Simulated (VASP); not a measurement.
# SnPt3 (Pm-3m) in VASP: further runs

SnPt3 is run at these levels: PBEsol; tasks: single point.

Program: VASP 6.6.1. These are calculated values, not measurements. Logs are shortened: lines on timing, memory, paths and dates and some standing lists are left out, and cuts for length are marked.

## Step 1: The cell of the first run

The structure is cubic, space group Pm-3m (No. 221). The conventional cell has a = 4.000 Å, b = 4.000 Å, c = 4.000 Å, α = 90.00°, β = 90.00°, γ = 90.00°. Within 3.7 Å of Sn (site symmetry m-3m) lie 12 Pt at 2.83 Å. Pt (site symmetry 4/mmm) has 4 Sn at 2.83 Å and 8 Pt at 2.83 Å within 3.7 Å.

## Step 2: Single point, PBEsol

Contents of INCAR:

```
PREC     = Accurate       # precision mode
ENCUT    = 500            # plane-wave cutoff, eV
EDIFF    = 1E-6           # SCF threshold, eV
ISMEAR   = 0              # smearing method
SIGMA    = 0.1            # smearing width, eV
LREAL    = F              # projectors in reciprocal space
LASPH    = T              # aspherical terms in the spheres
NELM     = 120            # most SCF steps
ALGO     = Normal         # electronic algorithm
ISIF     = 2              # what is computed and relaxed
LWAVE    = F              # write WAVECAR
LCHARG   = F              # write CHGCAR
GGA      = PS             # functional
NBANDS   = 30             # bands
GGA_COMPAT= F
```

Contents of KPOINTS:

```
regular mesh
0
Gamma
  4 4 4
```

Contents of POSCAR:

```
SnPt3
1.0
    4.0000000000      0.0000000000      0.0000000000
    0.0000000000      4.0000000000      0.0000000000
    0.0000000000      0.0000000000      4.0000000000
Sn Pt
1 3
Direct
    0.0000000000      0.0000000000      0.0000000000
    0.0000000000      0.5000000000      0.5000000000
    0.5000000000      0.0000000000      0.5000000000
    0.5000000000      0.5000000000      0.0000000000
```

Potentials or basis: VASP PAW PBE potentials, release 64 (Sn_d, Pt).

Run with:

```
$ cat potpaw_PBE.64/Sn_d/POTCAR potpaw_PBE.64/Pt/POTCAR > POTCAR
$ mpirun -np 1 vasp_std > vasp.out
```

OUTCAR:

```text
PREC = Accurate
   ENCUT = 500
   EDIFF = 1E-6
   ISMEAR = 0
   LREAL = F
   LASPH = T
   NELM = 120
   ISIF = 2
   GGA = PS

 ion  position               nearest neighbor table
   1  0.000  0.000  0.000-   2 2.83   3 2.83   4 2.83   2 2.83   3 2.83   2 2.83   4 2.83   2 2.83
                             3 2.83   4 2.83   3 2.83   4 2.83
   2  0.000  0.500  0.500-   1 2.83   3 2.83   4 2.83   1 2.83   4 2.83   1 2.83   3 2.83   1 2.83
                             3 2.83   4 2.83   4 2.83   3 2.83
   3  0.500  0.000  0.500-   1 2.83   2 2.83   4 2.83   1 2.83   4 2.83   2 2.83   4 2.83   4 2.83
                             1 2.83   2 2.83   1 2.83   2 2.83
   4  0.500  0.500  0.000-   1 2.83   2 2.83   3 2.83   2 2.83   3 2.83   1 2.83   3 2.83   3 2.83
                             1 2.83   2 2.83   2 2.83   1 2.83

  LATTYP: Found a simple cubic cell.
 ALAT       =     4.0000000000

  Lattice vectors:

 A1 = (   4.0000000000,   0.0000000000,   0.0000000000)
 A2 = (   0.0000000000,   4.0000000000,   0.0000000000)
 A3 = (   0.0000000000,   0.0000000000,   4.0000000000)

Analysis of symmetry for initial positions (statically):
=====================================================================
 Subroutine PRICEL returns:
 Original cell was already a primitive cell.

 Routine SETGRP: Setting up the symmetry group for a
 simple cubic supercell.

 Subroutine GETGRP returns: Found 48 space group operations
 (whereof 48 operations were pure point group operations)
 out of a pool of 48 trial point group operations.

The static configuration has the point symmetry O_h .

Analysis of symmetry for dynamics (positions and initial velocities):
=====================================================================
 Subroutine PRICEL returns:
 Original cell was already a primitive cell.

 Routine SETGRP: Setting up the symmetry group for a
 simple cubic supercell.

 Subroutine GETGRP returns: Found 48 space group operations
 (whereof 48 operations were pure point group operations)
 out of a pool of 48 trial point group operations.

The dynamic configuration has the point symmetry O_h .

 Subroutine INISYM returns: Found 48 space group operations
 (whereof 48 operations are pure point group operations),
 and found     1 'primitive' translations

----------------------------------------------------------------------------------------

                                     Primitive cell

  volume of cell :      64.0000

  direct lattice vectors                    reciprocal lattice vectors
     4.000000000  0.000000000  0.000000000     0.250000000  0.000000000  0.000000000
     0.000000000  4.000000000  0.000000000     0.000000000  0.250000000  0.000000000
     0.000000000  0.000000000  4.000000000     0.000000000  0.000000000  0.250000000

  length of vectors
     4.000000000  4.000000000  4.000000000     0.250000000  0.250000000  0.250000000

  position of ions in fractional coordinates (direct lattice)
     0.000000000  0.000000000  0.000000000
     0.000000000  0.500000000  0.500000000
     0.500000000  0.000000000  0.500000000
     0.500000000  0.500000000  0.000000000

  ion indices of the primitive-cell ions
   primitive index   ion index
                 1           1
                 2           2
                 3           3
                 4           4

----------------------------------------------------------------------------------------

 KPOINTS: regular mesh

Automatic generation of k-mesh.
 Grid dimensions read from file:
 generate k-points for:    4    4    4

 Generating k-lattice:

  Cartesian coordinates                     Fractional coordinates (reciprocal lattice)
     0.062500000  0.000000000  0.000000000     0.250000000  0.000000000  0.000000000
     0.000000000  0.062500000  0.000000000     0.000000000  0.250000000  0.000000000
     0.000000000  0.000000000  0.062500000     0.000000000  0.000000000  0.250000000

  Length of vectors
     0.062500000  0.062500000  0.062500000

  Shift w.r.t. Gamma in fractional coordinates (k-lattice)
     0.000000000  0.000000000  0.000000000

 Subroutine IBZKPT returns following result:
 ===========================================

 Found     10 irreducible k-points:

 Following reciprocal coordinates:
            Coordinates               Weight
  0.000000  0.000000  0.000000      1.000000
  0.250000  0.000000  0.000000      6.000000
  0.500000  0.000000  0.000000      3.000000
  0.250000  0.250000  0.000000     12.000000
  0.500000  0.250000  0.000000     12.000000
  0.500000  0.500000  0.000000      3.000000
  0.250000  0.250000  0.250000      8.000000
  0.500000  0.250000  0.250000     12.000000
  0.500000  0.500000  0.250000      6.000000
  0.500000  0.500000  0.500000      1.000000
   k-points           NKPTS =     10   k-points in BZ     NKDIM =     10   number of bands    NBANDS=     30
   number of dos      NEDOS =    301   number of ions     NIONS =      4
   total plane-waves  NPLWV =  27000
   dimension x,y,z NGX =    30 NGY =   30 NGZ =   30
   dimension x,y,z NGXF=    60 NGYF=   60 NGZF=   60
   ions per type =               1   3
   NGX,Y,Z   is equivalent  to a cutoff of  12.47, 12.47, 12.47 a.u.
   NGXF,Y,Z  is equivalent  to a cutoff of  24.94, 24.94, 24.94 a.u.
 SYSTEM =  unknown system
   PREC   = accura    normal or accurate (medium, high low for compatibility)
   ISTART =      0    job   : 0-new  1-cont  2-samecut
   ICHARG =      2    charge: 1-file 2-atom 10-const
   ISPIN  =      1    spin polarized calculation?
   LNONCOLLINEAR =      F non collinear calculations
   LSORBIT =      F    spin-orbit coupling
   LASPH  =      T    aspherical Exc in radial PAW
   ENCUT  =  500.0 eV  36.75 Ry    6.06 a.u.   7.29  7.29  7.29*2*pi/ulx,y,z
   NELM   =    120;   NELMIN=  2; NELMDL= -5     # of ELM steps
   EDIFF  = 0.1E-05   stopping-criterion for ELM
   LREAL  =      F    real-space projection
   EDIFFG = 0.1E-04   stopping-criterion for IOM
   NSW    =      0    number of steps for IOM
   IBRION =     -1    ionic relax: 0-MD 1-quasi-New 2-CG
   NFREE  =      0    steps in history (QN), initial steepest desc. (CG)
   ISIF   =      2    stress and relaxation
   ISYM   =      2    0-nonsym 1-usesym 2-fastsym
   POTIM  = 0.5000    time-step for ionic-motion
   TEBEG  =    0.0;   TEEND  =   0.0 temperature during run
   PSTRESS=    0.0 pullay stress
   NELECT =      44.0000    total number of electrons
   NUPDOWN=      -1.0000    fix difference up-down
   EMIN   =  10.00;   EMAX   =-10.00  energy-range for DOS
   EFERMI =   0.00;   METHOD = LEGACY
   ISMEAR =     0;   SIGMA  =   0.10  broadening in eV -4-tet -1-fermi 0-gaus
   EFERMI_NEDOS =   21; number of points for ismear=-14 and -15
   IALGO  =     38    algorithm
   IMIX   =      4    mixing-type and parameters
     AMIX     =   0.40;   BMIX     =  1.00
     AMIX_MAG =   1.60;   BMIX_MAG =  1.00
  volume/ion in A,a.u.               =      16.00       107.97
  Fermi-wavevector in a.u.,A,eV,Ry     =   1.444882  2.730431 28.404667  2.087684
  Thomas-Fermi vector in A             =   2.563127
   LORBIT       =      0    0 simple, 1 ext, 2 COOP (PROOUT), +10 PAW based schemes
   GGA     = PS    functional components
   LHFCALC =     F    Hartree Fock is set to
   AEXX    =    0.0000 exact exchange contribution
   IVDW    =     0    specifies the selected vdW correction
   LEPSILON=     F    determine dielectric tensor
   LRPA    =     F    only Hartree local field effects (RPA)
 non-spin polarized calculation
 Gauss-broadening in eV      SIGMA  =   0.10
  energy-cutoff  :      500.00
  volume of cell :       64.00
 maximum number of plane-waves:      1647
 NGX is ok and might be reduce to    30
   NGX = 15   NGY = 15   NGZ = 15

 number of electron      44.0000025 magnetization

 Free energy of the ion-electron system (eV)
  ---------------------------------------------------
  ext. energy  EPLUGINS =         0.00000000
  ---------------------------------------------------
  free energy    TOTEN  =       -26.76311780 eV

  energy without entropy =      -26.75311897  energy(sigma->0) =      -26.75811838

 E-fermi :  11.9995     XC(G=0): -13.2507

 val. band max:       11.9716526715   @ k =   0.5000   0.0000   0.0000
 cond. band min:      12.1870942115   @ k =   0.5000   0.5000   0.2500
 fundamental gap:      0.2154415400
 Fermi energy:        11.9995431540

 k-point     1 :       0.0000    0.0000    0.0000
  band No.  band energies     occupation
      1     -10.0827      2.00000
      2     -10.0827      2.00000
      3     -10.0664      2.00000
      4     -10.0664      2.00000
      5     -10.0664      2.00000
      6      -0.2719      2.00000
[... 22 lines left out ...]
     29      19.5462      0.00000
     30      19.5462      0.00000

 k-point     2 :       0.2500    0.0000    0.0000
  band No.  band energies     occupation
      1     -10.0746      2.00000
      2     -10.0649      2.00000
      3     -10.0602      2.00000
      4     -10.0589      2.00000
      5     -10.0589      2.00000
      6       0.4174      2.00000
[... 22 lines left out ...]
     29      19.2478      0.00000
     30      20.0779      0.00000

 k-point     3 :       0.5000    0.0000    0.0000
  band No.  band energies     occupation
      1     -10.0666      2.00000
      2     -10.0634      2.00000
      3     -10.0514      2.00000
      4     -10.0514      2.00000
      5     -10.0377      2.00000
      6       1.8011      2.00000
[... 22 lines left out ...]
     29      19.1595      0.00000
     30      20.2865      0.00000

 k-point     4 :       0.2500    0.2500    0.0000
  band No.  band energies     occupation
      1     -10.0689      2.00000
      2     -10.0587      2.00000
      3     -10.0575      2.00000
      4     -10.0565      2.00000
      5     -10.0460      2.00000
      6       1.0460      2.00000
[... 154 lines left out ...]
     29      20.6710      0.00000
     30      21.8693      0.00000

 k-point     9 :       0.5000    0.5000    0.2500
  band No.  band energies     occupation
      1     -10.0816      2.00000
      2     -10.0673      2.00000
      3     -10.0673      2.00000
      4     -10.0352      2.00000
      5     -10.0156      2.00000
      6       2.4348      2.00000
[... 22 lines left out ...]
     29      21.9170      0.00000
     30      24.3595      0.00000

 k-point    10 :       0.5000    0.5000    0.5000
  band No.  band energies     occupation
      1     -10.0832      2.00000
      2     -10.0832      2.00000
      3     -10.0832      2.00000
      4     -10.0197      2.00000
      5     -10.0197      2.00000
      6       2.1327      2.00000
[... 22 lines left out ...]
     29      24.1616      0.00000
     30      24.1616      0.00000

------------------------ aborting loop because EDIFF is reached ----------------------------------------

  FORCE on cell =-STRESS in cart. coord.  units (eV):
  Direction    XX          YY          ZZ          XY          YZ          ZX
  --------------------------------------------------------------------------------------
  -------------------------------------------------------------------------------------
  Total        0.4770740      0.4770740      0.4770740     -0.0000000     -0.0000000     -0.0000000
  in kB       11.9430796     11.9430796     11.9430796     -0.0000000     -0.0000000     -0.0000000
  external PRESSURE =      11.9430796 kB  Pullay stress =       0.0000000 kB

 VOLUME and BASIS-vectors are now :
 -----------------------------------------------------------------------------
  energy-cutoff  :      500.00
  volume of cell :       64.00
      direct lattice vectors                 reciprocal lattice vectors
     4.000000000  0.000000000  0.000000000     0.250000000  0.000000000  0.000000000
     0.000000000  4.000000000  0.000000000     0.000000000  0.250000000  0.000000000
     0.000000000  0.000000000  4.000000000     0.000000000  0.000000000  0.250000000

 POSITION                                       TOTAL-FORCE (eV/Angst)
 -----------------------------------------------------------------------------------
      0.00000      0.00000      0.00000         0.000000      0.000000      0.000000
      0.00000      2.00000      2.00000         0.000000      0.000000      0.000000
      2.00000      0.00000      2.00000         0.000000      0.000000      0.000000
      2.00000      2.00000      0.00000         0.000000      0.000000      0.000000
 -----------------------------------------------------------------------------------
    total drift:                                0.000000      0.000000     -0.000000

  FREE ENERGIE OF THE ION-ELECTRON SYSTEM (eV)
  ---------------------------------------------------
  free  energy   TOTEN  =       -26.7631177955 eV

  energy  without entropy=      -26.7531189714  energy(sigma->0) =      -26.75811838
```

Run time: 21 s. Hardware: 1 thread of Intel Xeon 8481C, shared host; peak memory 0.17 GiB.

Results:

* Free energy: -26.7631 eV
* Pressure: 1.2 GPa
* Band gap on the k mesh: zero (bands 22 and 23 overlap by 0.46 eV)

Levels at points of the mesh, in eV from the Fermi level:
```csv
k point,band 19,band 20,band 21,band 22,band 23,band 24,band 25,band 26
"(0.00, 0.00, 0.00)",-1.41,-1.41,-0.59,-0.03,-0.03,-0.03,2.76,6.06
"(0.50, 0.00, 0.00)",-2.68,-2.56,-1.31,-0.03,1.63,3.73,3.73,5.14
"(0.50, 0.50, 0.00)",-2.81,-2.28,-2.09,-1.76,0.74,0.74,4.90,6.54
"(0.50, 0.50, 0.50)",-2.28,-2.28,-0.99,-0.49,-0.49,-0.49,0.74,3.45
```

Caveat: the k points lie up to 0.39 Å⁻¹ apart; the PAW data sets were made with another functional, which shifts forces and pressure a little; spin-orbit coupling is left out, which moves the levels of the heavy elements.

## Step 3: Single point, PBEsol

This run uses another cell than the first one, of 16.07 Å³/atom.

Contents of INCAR:

```
SYSTEM = SnPt3
  ALGO = Normal
  EDIFF = 1E-6
  ENCUT = 500
  GGA = PS
  GGA_COMPAT = .FALSE.
  ISIF = 2
  ISMEAR = 0
  LASPH = .TRUE.
  LCHARG = .FALSE.
  LREAL = .FALSE.
  LWAVE = .FALSE.
  NBANDS = 30
  NELM = 120
  PREC = Accurate
  SIGMA = 0.1
```

Contents of KPOINTS:

```
k-points
0
G
  10 10 10
  0 0 0
```

Contents of POSCAR:

```
SnPt3
1.0
    4.0062367240      0.0000000000      0.0000000000
    0.0000000000      4.0062367240      0.0000000000
    0.0000000000      0.0000000000      4.0062367240
Sn Pt
1 3
Direct
    0.0000000000      0.0000000000      0.0000000000
    0.0000000000      0.5000000000      0.5000000000
    0.5000000000      0.0000000000      0.5000000000
    0.5000000000      0.5000000000      0.0000000000
```

Potentials or basis: VASP PAW PBE potentials, release 64 (Sn_d, Pt).

Run with:

```
$ cat potpaw_PBE.64/Sn_d/POTCAR potpaw_PBE.64/Pt/POTCAR > POTCAR
$ mpirun -np 1 vasp_std > vasp.out
```

Run time: 87 s. Hardware: 1 thread of Intel Xeon 8481C, shared host; peak memory 0.23 GiB.

It converged, with:

| Property | Result |
| --- | --- |
| Free energy | -26.7340 eV |
| Pressure | -0.1 GPa |
| Band gap on the k mesh | zero (bands 22 and 23 overlap by 0.46 eV) |

Levels at points of the mesh, in eV from the Fermi level:
| k point | band 19 | band 20 | band 21 | band 22 | band 23 | band 24 | band 25 | band 26 |
| --- | --- | --- | --- | --- | --- | --- | --- | --- |
| (0.00, 0.00, 0.00) | -1.22 | -1.22 | -0.40 | 0.14 | 0.14 | 0.14 | 2.92 | 6.21 |
| (0.50, 0.00, 0.00) | -2.47 | -2.35 | -1.12 | 0.15 | 1.81 | 3.91 | 3.91 | 5.32 |
| (0.50, 0.50, 0.00) | -2.61 | -2.07 | -1.90 | -1.56 | 0.91 | 0.91 | 5.08 | 6.70 |
| (0.50, 0.50, 0.50) | -2.08 | -2.08 | -0.79 | -0.31 | -0.31 | -0.31 | 0.92 | 3.61 |

Caveat: the PAW data sets were made with another functional, which shifts forces and pressure a little; spin-orbit coupling is left out, which moves the levels of the heavy elements.

The gap in the log of VASP goes by the Fermi energy; the results here count the filled bands.